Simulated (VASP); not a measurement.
# CeSn3 (Pm-3m) in VASP: single point with LDA

Aim: the single point of CeSn3 with LDA.

Everything below comes from runs of VASP 6.6.1. Logs are shortened: lines on timing, memory, paths and dates and some standing lists are left out, and cuts for length are marked.

**1. The cell of the first run**

The structure is cubic, space group Pm-3m (No. 221). The conventional cell has a = 4.601 Å, b = 4.601 Å, c = 4.601 Å, α = 90.00°, β = 90.00°, γ = 90.00°. Within 4.3 Å of Ce (site symmetry m-3m) lie 12 Sn at 3.25 Å. Sn (site symmetry 4/mmm) has 4 Ce at 3.25 Å and 8 Sn at 3.25 Å within 4.3 Å.

**2. Single point, LDA**

Contents of POSCAR:

```
CeSn3
1.0
    4.6008870906      0.0000000000      0.0000000000
    0.0000000000      4.6008870906      0.0000000000
    0.0000000000      0.0000000000      4.6008870906
Ce Sn
1 3
Direct
    0.0000000000      0.0000000000      0.0000000000
    0.0000000000      0.5000000000      0.5000000000
    0.5000000000      0.0000000000      0.5000000000
    0.5000000000      0.5000000000      0.0000000000
```

Contents of INCAR.step1:

```
SYSTEM = CeSn3
PREC = Accurate
ENCUT = 520
EDIFF = 1E-6
ISMEAR = 0
SIGMA = 0.1
LREAL = .FALSE.
LASPH = .TRUE.
NELM = 80
ALGO = Fast
ISIF = 2
LWAVE = .FALSE.
LCHARG = .TRUE.
LMAXMIX = 6
GGA = CA
NBANDS = 35
```

Contents of KPOINTS.step1:

```
Automatic mesh
0
G
  8 8 8
  0 0 0
```

Contents of INCAR.step2:

```
SYSTEM = CeSn3
PREC = Accurate
ENCUT = 520
EDIFF = 1E-6
ISMEAR = -5
SIGMA = 0.1
LREAL = .FALSE.
LASPH = .TRUE.
NELM = 80
ALGO = Fast
ISIF = 2
LWAVE = .FALSE.
LCHARG = .FALSE.
LMAXMIX = 6
GGA = CA
LORBIT = 10
NBANDS = 35
NEDOS = 2001
ICHARG = 11
```

Contents of KPOINTS.step2:

```
Automatic mesh
0
G
  12 12 12
  0 0 0
```

Potentials or basis: VASP PAW LDA potentials, release 64 (Ce, Sn_d).

Started as:

```
> cat potpaw_LDA.64/Ce/POTCAR potpaw_LDA.64/Sn_d/POTCAR > POTCAR
> cp INCAR.step1 INCAR
> cp KPOINTS.step1 KPOINTS
> mpirun -np 1 vasp_std > vasp.out
> cp INCAR.step2 INCAR
> cp KPOINTS.step2 KPOINTS
> mpirun -np 1 vasp_std > vasp.out
```

OUTCAR:

```text
SYSTEM = CeSn3
   PREC = Accurate
   ENCUT = 520
   EDIFF = 1E-6
   ISMEAR = -5
   LREAL = .FALSE.
   LASPH = .TRUE.
   NELM = 80
   ISIF = 2
   GGA = CA
   LORBIT = 10
   ICHARG = 11

 ion  position               nearest neighbor table
   1  0.000  0.000  0.000-   2 3.25   3 3.25   4 3.25   2 3.25   3 3.25   2 3.25   4 3.25   2 3.25
                             3 3.25   4 3.25   3 3.25   4 3.25
   2  0.000  0.500  0.500-   1 3.25   3 3.25   4 3.25   1 3.25   4 3.25   1 3.25   3 3.25   1 3.25
                             3 3.25   4 3.25   4 3.25   3 3.25
   3  0.500  0.000  0.500-   1 3.25   2 3.25   4 3.25   1 3.25   4 3.25   2 3.25   4 3.25   4 3.25
                             1 3.25   2 3.25   1 3.25   2 3.25
   4  0.500  0.500  0.000-   1 3.25   2 3.25   3 3.25   2 3.25   3 3.25   1 3.25   3 3.25   3 3.25
                             1 3.25   2 3.25   2 3.25   1 3.25

  LATTYP: Found a simple cubic cell.
 ALAT       =     4.6008870906

  Lattice vectors:

 A1 = (   4.6008870906,   0.0000000000,   0.0000000000)
 A2 = (   0.0000000000,   4.6008870906,   0.0000000000)
 A3 = (   0.0000000000,   0.0000000000,   4.6008870906)

Analysis of symmetry for initial positions (statically):
=====================================================================
 Subroutine PRICEL returns:
 Original cell was already a primitive cell.

 Routine SETGRP: Setting up the symmetry group for a
 simple cubic supercell.

 Subroutine GETGRP returns: Found 48 space group operations
 (whereof 48 operations were pure point group operations)
 out of a pool of 48 trial point group operations.

The static configuration has the point symmetry O_h .

Analysis of symmetry for dynamics (positions and initial velocities):
=====================================================================
 Subroutine PRICEL returns:
 Original cell was already a primitive cell.

 Routine SETGRP: Setting up the symmetry group for a
 simple cubic supercell.

 Subroutine GETGRP returns: Found 48 space group operations
 (whereof 48 operations were pure point group operations)
 out of a pool of 48 trial point group operations.

The dynamic configuration has the point symmetry O_h .

 Subroutine INISYM returns: Found 48 space group operations
 (whereof 48 operations are pure point group operations),
 and found     1 'primitive' translations

----------------------------------------------------------------------------------------

                                     Primitive cell

  volume of cell :      97.3923

  direct lattice vectors                    reciprocal lattice vectors
     4.600887091  0.000000000  0.000000000     0.217349389  0.000000000  0.000000000
     0.000000000  4.600887091  0.000000000     0.000000000  0.217349389  0.000000000
     0.000000000  0.000000000  4.600887091     0.000000000  0.000000000  0.217349389

  length of vectors
     4.600887091  4.600887091  4.600887091     0.217349389  0.217349389  0.217349389

  position of ions in fractional coordinates (direct lattice)
     0.000000000  0.000000000  0.000000000
     0.000000000  0.500000000  0.500000000
     0.500000000  0.000000000  0.500000000
     0.500000000  0.500000000  0.000000000

  ion indices of the primitive-cell ions
   primitive index   ion index
                 1           1
                 2           2
                 3           3
                 4           4

----------------------------------------------------------------------------------------

 KPOINTS: Automatic mesh

Automatic generation of k-mesh.
 Grid dimensions read from file:
 generate k-points for:   12   12   12

 Generating k-lattice:

  Cartesian coordinates                     Fractional coordinates (reciprocal lattice)
     0.018112449  0.000000000  0.000000000     0.083333333  0.000000000  0.000000000
     0.000000000  0.018112449  0.000000000     0.000000000  0.083333333  0.000000000
     0.000000000  0.000000000  0.018112449     0.000000000  0.000000000  0.083333333

  Length of vectors
     0.018112449  0.018112449  0.018112449

  Shift w.r.t. Gamma in fractional coordinates (k-lattice)
     0.000000000  0.000000000  0.000000000

 TETIRR: Found    854 inequivalent tetrahedra from    10368

 Subroutine IBZKPT returns following result:
 ===========================================

 Found     84 irreducible k-points:

 Following reciprocal coordinates:
            Coordinates               Weight
  0.000000  0.000000  0.000000      1.000000
  0.083333  0.000000  0.000000      6.000000
  0.166667  0.000000  0.000000      6.000000
  0.250000  0.000000  0.000000      6.000000
  0.333333  0.000000  0.000000      6.000000
  0.416667  0.000000  0.000000      6.000000
[... 16 lines left out ...]
  0.333333  0.333333  0.000000     12.000000
  0.416667  0.333333  0.000000     24.000000
 [... further k-points ...]
   k-points           NKPTS =     84   k-points in BZ     NKDIM =     84   number of bands    NBANDS=     35
   number of dos      NEDOS =   2001   number of ions     NIONS =      4
   total plane-waves  NPLWV =  46656
   dimension x,y,z NGX =    36 NGY =   36 NGZ =   36
   dimension x,y,z NGXF=    72 NGYF=   72 NGZF=   72
   ions per type =               1   3
   NGX,Y,Z   is equivalent  to a cutoff of  13.01, 13.01, 13.01 a.u.
   NGXF,Y,Z  is equivalent  to a cutoff of  26.02, 26.02, 26.02 a.u.
 SYSTEM =  CeSn3
   PREC   = accura    normal or accurate (medium, high low for compatibility)
   ISTART =      0    job   : 0-new  1-cont  2-samecut
   ICHARG =     11    charge: 1-file 2-atom 10-const
   ISPIN  =      1    spin polarized calculation?
   LNONCOLLINEAR =      F non collinear calculations
   LSORBIT =      F    spin-orbit coupling
   LASPH  =      T    aspherical Exc in radial PAW
   ENCUT  =  520.0 eV  38.22 Ry    6.18 a.u.   8.55  8.55  8.55*2*pi/ulx,y,z
   NELM   =     80;   NELMIN=  2; NELMDL=  0     # of ELM steps
   EDIFF  = 0.1E-05   stopping-criterion for ELM
   LREAL  =      F    real-space projection
   EDIFFG = 0.1E-04   stopping-criterion for IOM
   NSW    =      0    number of steps for IOM
   IBRION =     -1    ionic relax: 0-MD 1-quasi-New 2-CG
   NFREE  =      0    steps in history (QN), initial steepest desc. (CG)
   ISIF   =      2    stress and relaxation
   ISYM   =      2    0-nonsym 1-usesym 2-fastsym
   POTIM  = 0.5000    time-step for ionic-motion
   TEBEG  =    0.0;   TEEND  =   0.0 temperature during run
   PSTRESS=    0.0 pullay stress
   NELECT =      54.0000    total number of electrons
   NUPDOWN=      -1.0000    fix difference up-down
   EMIN   =  10.00;   EMAX   =-10.00  energy-range for DOS
   EFERMI =   0.00;   METHOD = LEGACY
   ISMEAR =    -5;   SIGMA  =   0.10  broadening in eV -4-tet -1-fermi 0-gaus
   EFERMI_NEDOS =   21; number of points for ismear=-14 and -15
   IALGO  =     68    algorithm
   IMIX   =      4    mixing-type and parameters
     AMIX     =   0.40;   BMIX     =  1.00
     AMIX_MAG =   1.60;   BMIX_MAG =  1.00
  volume/ion in A,a.u.               =      24.35       164.31
  Fermi-wavevector in a.u.,A,eV,Ry     =   1.344924  2.541538 24.610509  1.808821
  Thomas-Fermi vector in A             =   2.472879
   LORBIT       =     10    0 simple, 1 ext, 2 COOP (PROOUT), +10 PAW based schemes
   GGA     = CA    functional components
   LHFCALC =     F    Hartree Fock is set to
   AEXX    =    0.0000 exact exchange contribution
   IVDW    =     0    specifies the selected vdW correction
   LEPSILON=     F    determine dielectric tensor
   LRPA    =     F    only Hartree local field effects (RPA)
 non-spin polarized calculation
 RMM-DIIS sequential band-by-band and
 Fermi weights with tetrahedron method with Bloechl corrections
  energy-cutoff  :      520.00
  volume of cell :       97.39
 maximum number of plane-waves:      2657
 NGX is ok and might be reduce to    36

 number of electron      54.0000020 magnetization

 Free energy of the ion-electron system (eV)
  ---------------------------------------------------
  ext. energy  EPLUGINS =         0.00000000
  ---------------------------------------------------
  free energy    TOTEN  =       -22.63953199 eV

  energy without entropy =      -22.63953199  energy(sigma->0) =      -22.63953199

 E-fermi :   9.4667     XC(G=0): -11.3326

 val. band max:        9.4833029734   @ k =   0.0833   0.0833   0.0833
 cond. band min:       9.4451761129   @ k =   0.5000   0.2500   0.0833
 fundamental gap:     -0.0381268605
 Fermi energy:         9.4667221844

 k-point     1 :       0.0000    0.0000    0.0000
  band No.  band energies     occupation
      1     -24.8716      2.00000
      2     -11.9560      2.00000
      3     -11.9560      2.00000
      4     -11.9560      2.00000
      5     -11.9510      2.00000
      6     -11.8012      2.00000
[... 27 lines left out ...]
     34      11.0840      0.00000
     35      11.0946      0.00000

 k-point     2 :       0.0833    0.0000    0.0000
  band No.  band energies     occupation
      1     -24.8712      2.00000
      2     -11.9552      2.00000
      3     -11.9511      2.00000
      4     -11.9511      2.00000
      5     -11.9486      2.00000
      6     -11.8012      2.00000
[... 27 lines left out ...]
     34      10.9769      0.00000
     35      11.1408      0.00000
[... 796 lines left out ...]
     34      10.6096      0.00000
     35      10.9953      0.00000

 k-point    24 :       0.4167    0.3333    0.0000
  band No.  band energies     occupation
      1     -24.8621      2.00000
      2     -11.8820      2.00000
      3     -11.8808      2.00000
      4     -11.8477      2.00000
      5     -11.8449      2.00000
      6     -11.8351      2.00000
[... 27 lines left out ...]
     34      10.5916      0.00000
     35      10.9640      0.00000

 [... further k-points ...]

------------------------ aborting loop because EDIFF is reached ----------------------------------------

  FORCE on cell =-STRESS in cart. coord.  units (eV):
  Direction    XX          YY          ZZ          XY          YZ          ZX
  --------------------------------------------------------------------------------------
  -------------------------------------------------------------------------------------
  Total        0.2083827      0.2083827      0.2083827     -0.0000000     -0.0000000     -0.0000000
  in kB        3.4280530      3.4280530      3.4280530     -0.0000000     -0.0000000     -0.0000000
  external PRESSURE =       3.4280530 kB  Pullay stress =       0.0000000 kB

 VOLUME and BASIS-vectors are now :
 -----------------------------------------------------------------------------
  energy-cutoff  :      520.00
  volume of cell :       97.39
      direct lattice vectors                 reciprocal lattice vectors
     4.600887091  0.000000000  0.000000000     0.217349389  0.000000000  0.000000000
     0.000000000  4.600887091  0.000000000     0.000000000  0.217349389  0.000000000
     0.000000000  0.000000000  4.600887091     0.000000000  0.000000000  0.217349389

 POSITION                                       TOTAL-FORCE (eV/Angst)
 -----------------------------------------------------------------------------------
      0.00000      0.00000      0.00000         0.000000      0.000000      0.000000
      0.00000      2.30044      2.30044         0.000000      0.000000      0.000000
      2.30044      0.00000      2.30044         0.000000      0.000000      0.000000
      2.30044      2.30044      0.00000         0.000000      0.000000      0.000000
 -----------------------------------------------------------------------------------
    total drift:                                0.000000      0.000000      0.000000

  FREE ENERGIE OF THE ION-ELECTRON SYSTEM (eV)
  ---------------------------------------------------
  free  energy   TOTEN  =       -22.6395319933 eV

  energy  without entropy=      -22.6395319933  energy(sigma->0) =      -22.63953199

 total charge

# of ion       s       p       d       f       tot
--------------------------------------------------
    1        2.029   5.669   0.925   1.133   9.756
    2        1.230   1.138   9.984   0.000  12.352
    3        1.230   1.138   9.984   0.000  12.352
    4        1.230   1.138   9.984   0.000  12.352
--------------------------------------------------
tot          5.720   9.082  30.876   1.133  46.811
```

Run time: 16 min. Hardware: 1 thread of Intel Xeon Platinum 8488C (Sapphire Rapids), shared host; peak memory 0.36 GiB.

Results:

```yaml
Valence_electrons_inside_the_program's_atomic_spheres: Ce 9.76; Sn 12.35
```

Levels at points of the mesh, in eV from the Fermi level:
| k point | band 23 | band 24 | band 25 | band 26 | band 27 | band 28 | band 29 | band 30 | band 31 | band 32 |
| --- | --- | --- | --- | --- | --- | --- | --- | --- | --- | --- |
| (0.00, 0.00, 0.00) | -2.78 | -2.78 | -2.78 | -0.03 | -0.03 | -0.03 | 0.52 | 0.71 | 0.71 | 0.71 |
| (0.50, 0.00, 0.00) | -2.93 | -2.93 | -2.24 | -0.38 | -0.38 | 0.18 | 0.49 | 0.56 | 0.56 | 0.77 |
| (0.50, 0.50, 0.00) | -4.52 | -1.70 | -1.70 | -0.70 | -0.44 | -0.01 | -0.01 | 0.48 | 0.48 | 0.55 |
| (0.50, 0.50, 0.50) | -5.24 | -2.80 | -2.80 | -2.80 | 0.43 | 0.43 | 0.43 | 0.50 | 0.50 | 0.50 |

Caveat: spin-orbit coupling is left out, which moves the levels of the heavy elements; semilocal functionals describe open f shells poorly, which spoils levels, moments and volumes; tetrahedron occupations give inexact forces and stress in metals.
